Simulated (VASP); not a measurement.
# Ir3Os (P4/mmm) in VASP: notebook

The runs below take Ir3Os through single point, with PBEsol.

All numbers are computed with VASP 6.6.1; they aren't measurements. Logs are shortened: lines on timing, memory, paths and dates and some standing lists are left out, and cuts for length are marked.

## Step 1: The cell of the first run

Symmetry: P4/mmm, No. 123, tetragonal system. Conventional cell: a = 3.822 Å, b = 3.822 Å, c = 3.900 Å, α = 90.00°, β = 90.00°, γ = 90.00°. Os (site symmetry 4/mmm) has 12 Ir at 2.70 to 2.73 Å within 3.6 Å. Within 3.6 Å of Ir (site symmetry mmm) lie 8 Ir at 2.70 to 2.73 Å and 4 Os at 2.73 Å. Ir (site symmetry 4/mmm) has 4 Os at 2.70 Å and 8 Ir at 2.73 Å within 3.6 Å.

## Step 2: Single point, PBEsol

File INCAR:

```
PREC = Accurate ; ENCUT = 600
EDIFF = 1E-6 ; ISMEAR = -1
SIGMA = 0.1 ; LREAL = F
LASPH = T ; NELM = 120
ALGO = Normal ; ISIF = 2
LWAVE = F ; LCHARG = F
GGA = PS ; NBANDS = 26
GGA_COMPAT = F
```

File KPOINTS:

```
Automatic mesh
0
Gamma
  9 9 9
```

File POSCAR:

```
Ir3Os
1.0
    3.8224201733      0.0000000000      0.0000000000
    0.0000000000      3.8224201733      0.0000000000
    0.0000000000      0.0000000000      3.8998993289
Os Ir
1 3
Direct
    0.0000000000      0.0000000000      0.0000000000
    0.0000000000      0.5000000000      0.5000000000
    0.5000000000      0.5000000000      0.0000000000
    0.5000000000      0.0000000000      0.5000000000
```

Potentials or basis: VASP PAW PBE potentials, release 64 (Os, Ir).

Launch:

```bash
> cat potpaw_PBE.64/Os/POTCAR potpaw_PBE.64/Ir/POTCAR > POTCAR
> mpirun -np 1 vasp_std > vasp.out
```

OUTCAR:

```text
PREC = Accurate
   ENCUT = 600
   EDIFF = 1E-6
   ISMEAR = -1
   LREAL = F
   LASPH = T
   NELM = 120
   ISIF = 2
   GGA = PS

 ion  position               nearest neighbor table
   1  0.000  0.000  0.000-   3 2.70   3 2.70   3 2.70   3 2.70   4 2.73   2 2.73   2 2.73   2 2.73
                             4 2.73   4 2.73   4 2.73   2 2.73
   2  0.000  0.500  0.500-   4 2.70   4 2.70   4 2.70   4 2.70   3 2.73   1 2.73   3 2.73   1 2.73
                             3 2.73   1 2.73   3 2.73   1 2.73
   3  0.500  0.500  0.000-   1 2.70   1 2.70   1 2.70   1 2.70   4 2.73   2 2.73   4 2.73   4 2.73
                             4 2.73   2 2.73   2 2.73   2 2.73
   4  0.500  0.000  0.500-   2 2.70   2 2.70   2 2.70   2 2.70   3 2.73   1 2.73   3 2.73   3 2.73
                             1 2.73   3 2.73   1 2.73   1 2.73

  LATTYP: Found a simple tetragonal cell.
 ALAT       =     3.8224201733
 C/A-ratio  =     1.0202696596

  Lattice vectors:

 A1 = (   3.8224201733,   0.0000000000,   0.0000000000)
 A2 = (   0.0000000000,   3.8224201733,   0.0000000000)
 A3 = (   0.0000000000,   0.0000000000,   3.8998993289)

Analysis of symmetry for initial positions (statically):
=====================================================================
 Subroutine PRICEL returns:
 Original cell was already a primitive cell.

 Routine SETGRP: Setting up the symmetry group for a
 simple tetragonal supercell.

 Subroutine GETGRP returns: Found 16 space group operations
 (whereof 16 operations were pure point group operations)
 out of a pool of 16 trial point group operations.

The static configuration has the point symmetry D_4h.

Analysis of symmetry for dynamics (positions and initial velocities):
=====================================================================
 Subroutine PRICEL returns:
 Original cell was already a primitive cell.

 Routine SETGRP: Setting up the symmetry group for a
 simple tetragonal supercell.

 Subroutine GETGRP returns: Found 16 space group operations
 (whereof 16 operations were pure point group operations)
 out of a pool of 16 trial point group operations.

The dynamic configuration has the point symmetry D_4h.

 Subroutine INISYM returns: Found 16 space group operations
 (whereof 16 operations are pure point group operations),
 and found     1 'primitive' translations

----------------------------------------------------------------------------------------

                                     Primitive cell

  volume of cell :      56.9810

  direct lattice vectors                    reciprocal lattice vectors
     3.822420173  0.000000000  0.000000000     0.261614358  0.000000000  0.000000000
     0.000000000  3.822420173  0.000000000     0.000000000  0.261614358  0.000000000
     0.000000000  0.000000000  3.899899329     0.000000000  0.000000000  0.256416875

  length of vectors
     3.822420173  3.822420173  3.899899329     0.261614358  0.261614358  0.256416875

  position of ions in fractional coordinates (direct lattice)
     0.000000000  0.000000000  0.000000000
     0.000000000  0.500000000  0.500000000
     0.500000000  0.500000000  0.000000000
     0.500000000  0.000000000  0.500000000

  ion indices of the primitive-cell ions
   primitive index   ion index
                 1           1
                 2           2
                 3           3
                 4           4

----------------------------------------------------------------------------------------

 KPOINTS: Automatic mesh

Automatic generation of k-mesh.
 Grid dimensions read from file:
 generate k-points for:    9    9    9

 Generating k-lattice:

  Cartesian coordinates                     Fractional coordinates (reciprocal lattice)
     0.029068262  0.000000000  0.000000000     0.111111111  0.000000000  0.000000000
     0.000000000  0.029068262  0.000000000     0.000000000  0.111111111  0.000000000
     0.000000000  0.000000000  0.028490764     0.000000000  0.000000000  0.111111111

  Length of vectors
     0.029068262  0.029068262  0.028490764

  Shift w.r.t. Gamma in fractional coordinates (k-lattice)
     0.000000000  0.000000000  0.000000000

 Subroutine IBZKPT returns following result:
 ===========================================

 Found     75 irreducible k-points:

 Following reciprocal coordinates:
            Coordinates               Weight
  0.000000  0.000000  0.000000      1.000000
  0.111111  0.000000  0.000000      4.000000
  0.222222  0.000000  0.000000      4.000000
  0.333333  0.000000  0.000000      4.000000
  0.444444  0.000000  0.000000      4.000000
  0.111111  0.111111  0.000000      4.000000
[... 16 lines left out ...]
  0.333333  0.111111  0.111111     16.000000
  0.444444  0.111111  0.111111     16.000000
 [... further k-points ...]
   k-points           NKPTS =     75   k-points in BZ     NKDIM =     75   number of bands    NBANDS=     26
   number of dos      NEDOS =    301   number of ions     NIONS =      4
   total plane-waves  NPLWV =  32768
   dimension x,y,z NGX =    32 NGY =   32 NGZ =   32
   dimension x,y,z NGXF=    64 NGYF=   64 NGZF=   64
   ions per type =               1   3
   NGX,Y,Z   is equivalent  to a cutoff of  13.92, 13.92, 13.64 a.u.
   NGXF,Y,Z  is equivalent  to a cutoff of  27.84, 27.84, 27.28 a.u.
 SYSTEM =  unknown system
   PREC   = accura    normal or accurate (medium, high low for compatibility)
   ISTART =      0    job   : 0-new  1-cont  2-samecut
   ICHARG =      2    charge: 1-file 2-atom 10-const
   ISPIN  =      1    spin polarized calculation?
   LNONCOLLINEAR =      F non collinear calculations
   LSORBIT =      F    spin-orbit coupling
   LASPH  =      T    aspherical Exc in radial PAW
   ENCUT  =  600.0 eV  44.10 Ry    6.64 a.u.   7.63  7.63  7.79*2*pi/ulx,y,z
   NELM   =    120;   NELMIN=  2; NELMDL= -5     # of ELM steps
   EDIFF  = 0.1E-05   stopping-criterion for ELM
   LREAL  =      F    real-space projection
   EDIFFG = 0.1E-04   stopping-criterion for IOM
   NSW    =      0    number of steps for IOM
   IBRION =     -1    ionic relax: 0-MD 1-quasi-New 2-CG
   NFREE  =      0    steps in history (QN), initial steepest desc. (CG)
   ISIF   =      2    stress and relaxation
   ISYM   =      2    0-nonsym 1-usesym 2-fastsym
   POTIM  = 0.5000    time-step for ionic-motion
   TEBEG  =    0.0;   TEEND  =   0.0 temperature during run
   PSTRESS=    0.0 pullay stress
   NELECT =      35.0000    total number of electrons
   NUPDOWN=      -1.0000    fix difference up-down
   EMIN   =  10.00;   EMAX   =-10.00  energy-range for DOS
   EFERMI =   0.00;   METHOD = LEGACY
   ISMEAR =    -1;   SIGMA  =   0.10  broadening in eV -4-tet -1-fermi 0-gaus
   EFERMI_NEDOS =   21; number of points for ismear=-14 and -15
   IALGO  =     38    algorithm
   IMIX   =      4    mixing-type and parameters
     AMIX     =   0.40;   BMIX     =  1.00
     AMIX_MAG =   1.60;   BMIX_MAG =  1.00
  volume/ion in A,a.u.               =      14.25        96.13
  Fermi-wavevector in a.u.,A,eV,Ry     =   1.391620  2.629781 26.349140  1.936607
  Thomas-Fermi vector in A             =   2.515442
   LORBIT       =      0    0 simple, 1 ext, 2 COOP (PROOUT), +10 PAW based schemes
   GGA     = PS    functional components
   LHFCALC =     F    Hartree Fock is set to
   AEXX    =    0.0000 exact exchange contribution
   IVDW    =     0    specifies the selected vdW correction
   LEPSILON=     F    determine dielectric tensor
   LRPA    =     F    only Hartree local field effects (RPA)
 non-spin polarized calculation
  energy-cutoff  :      600.00
  volume of cell :       56.98
 maximum number of plane-waves:      1923
 NGX is ok and might be reduce to    32
   NGX = 15   NGY = 15   NGZ = 15

 number of electron      35.0000002 magnetization

 Free energy of the ion-electron system (eV)
  ---------------------------------------------------
  ext. energy  EPLUGINS =         0.00000000
  ---------------------------------------------------
  free energy    TOTEN  =       -41.61661520 eV

  energy without entropy =      -41.50496609  energy(sigma->0) =      -41.56079065

 E-fermi :   9.8449     XC(G=0): -14.0590

 val. band max:        9.8417959659   @ k =   0.3333   0.0000   0.2222
 cond. band min:       9.8552872627   @ k =   0.3333   0.1111   0.0000
 fundamental gap:      0.0134912968
 Fermi energy:         9.8448873100

 k-point     1 :       0.0000    0.0000    0.0000
  band No.  band energies     occupation
      1      -1.1953      2.00000
      2       2.0168      2.00000
      3       2.0725      2.00000
      4       2.0793      2.00000
      5       2.6490      2.00000
      6       2.6490      2.00000
[... 18 lines left out ...]
     25      20.1865      0.00000
     26      20.6334      0.00000

 k-point     2 :       0.1111    0.0000    0.0000
  band No.  band energies     occupation
      1      -1.0086      2.00000
      2       2.1328      2.00000
      3       2.1878      2.00000
      4       2.2240      2.00000
      5       2.7317      2.00000
      6       2.7724      2.00000
[... 18 lines left out ...]
     25      19.5343      0.00000
     26      19.9912      0.00000

 k-point     3 :       0.2222    0.0000    0.0000
  band No.  band energies     occupation
      1      -0.4653      2.00000
      2       2.3427      2.00000
      3       2.5827      2.00000
      4       2.6460      2.00000
      5       2.9753      2.00000
      6       3.1398      2.00000
[... 18 lines left out ...]
     25      18.6397      0.00000
     26      19.1640      0.00000

 k-point     4 :       0.3333    0.0000    0.0000
  band No.  band energies     occupation
      1       0.3747      2.00000
      2       2.4769      2.00000
      3       3.1420      2.00000
      4       3.2453      2.00000
      5       3.3651      2.00000
      6       3.7434      2.00000
[... 18 lines left out ...]
     25      18.0645      0.00000
     26      18.6433      0.00000
[... 496 lines left out ...]
      1      -0.1444      2.00000
      2       2.5979      2.00000
      3       2.7170      2.00000
      4       2.7685      2.00000
      5       3.2268      2.00000
      6       3.3846      2.00000
[... 18 lines left out ...]
     25      18.4546      0.00000
     26      18.7496      0.00000

 k-point    23 :       0.3333    0.1111    0.1111
  band No.  band energies     occupation
      1       0.6504      2.00000
      2       2.7263      2.00000
      3       3.2372      2.00000
      4       3.3152      2.00000
      5       3.5976      2.00000
      6       3.9492      2.00000
[... 18 lines left out ...]
     25      17.8080      0.00000
     26      18.1255      0.00000

 k-point    24 :       0.4444    0.1111    0.1111
  band No.  band energies     occupation
      1       1.5976      2.00000
      2       2.4222      2.00000
      3       3.7867      2.00000
      4       3.9261      2.00000
      5       4.0527      2.00000
      6       4.4696      2.00000
[... 18 lines left out ...]
     25      17.8682      0.00000
     26      17.9841      0.00000

 [... further k-points ...]

------------------------ aborting loop because EDIFF is reached ----------------------------------------

  FORCE on cell =-STRESS in cart. coord.  units (eV):
  Direction    XX          YY          ZZ          XY          YZ          ZX
  --------------------------------------------------------------------------------------
  -------------------------------------------------------------------------------------
  Total       -1.0189924     -1.0189924     -3.8052952      0.0000000      0.0000000      0.0000000
  in kB      -28.6517576    -28.6517576   -106.9962826      0.0000000      0.0000000      0.0000000
  external PRESSURE =     -54.7665993 kB  Pullay stress =       0.0000000 kB

 VOLUME and BASIS-vectors are now :
 -----------------------------------------------------------------------------
  energy-cutoff  :      600.00
  volume of cell :       56.98
      direct lattice vectors                 reciprocal lattice vectors
     3.822420173  0.000000000  0.000000000     0.261614358  0.000000000  0.000000000
     0.000000000  3.822420173  0.000000000     0.000000000  0.261614358  0.000000000
     0.000000000  0.000000000  3.899899329     0.000000000  0.000000000  0.256416875

 POSITION                                       TOTAL-FORCE (eV/Angst)
 -----------------------------------------------------------------------------------
      0.00000      0.00000      0.00000         0.000000      0.000000      0.000000
      0.00000      1.91121      1.94995         0.000000      0.000000      0.000000
      1.91121      1.91121      0.00000         0.000000      0.000000      0.000000
      1.91121      0.00000      1.94995         0.000000      0.000000      0.000000
 -----------------------------------------------------------------------------------
    total drift:                                0.000000     -0.000000     -0.000000

  FREE ENERGIE OF THE ION-ELECTRON SYSTEM (eV)
  ---------------------------------------------------
  free  energy   TOTEN  =       -41.6166152045 eV

  energy  without entropy=      -41.5049660888  energy(sigma->0) =      -41.56079065
```

Wall time 43 s (1 thread of Intel Xeon 6975P-C (Granite Rapids), shared host); peak memory 0.27 GiB.

Results:

* Free energy: -41.6166 eV
* Pressure: -5.5 GPa
* Band gap on the k mesh: zero (an odd number of electrons rules out a gap without spin polarisation)

Levels at points of the mesh, in eV from the Fermi level:
```csv
k point,band 15,band 16,band 17,band 18,band 19,band 20,band 21,band 22
"(0.00, 0.00, 0.00)",1.37,1.42,1.46,1.50,1.60,1.92,1.92,2.17
```

Caveat: the cell stands under tension; the PAW data sets were made with another functional, which shifts forces and pressure a little; spin-orbit coupling is left out, which moves the levels of the heavy elements.

[end of part 1 of 2]
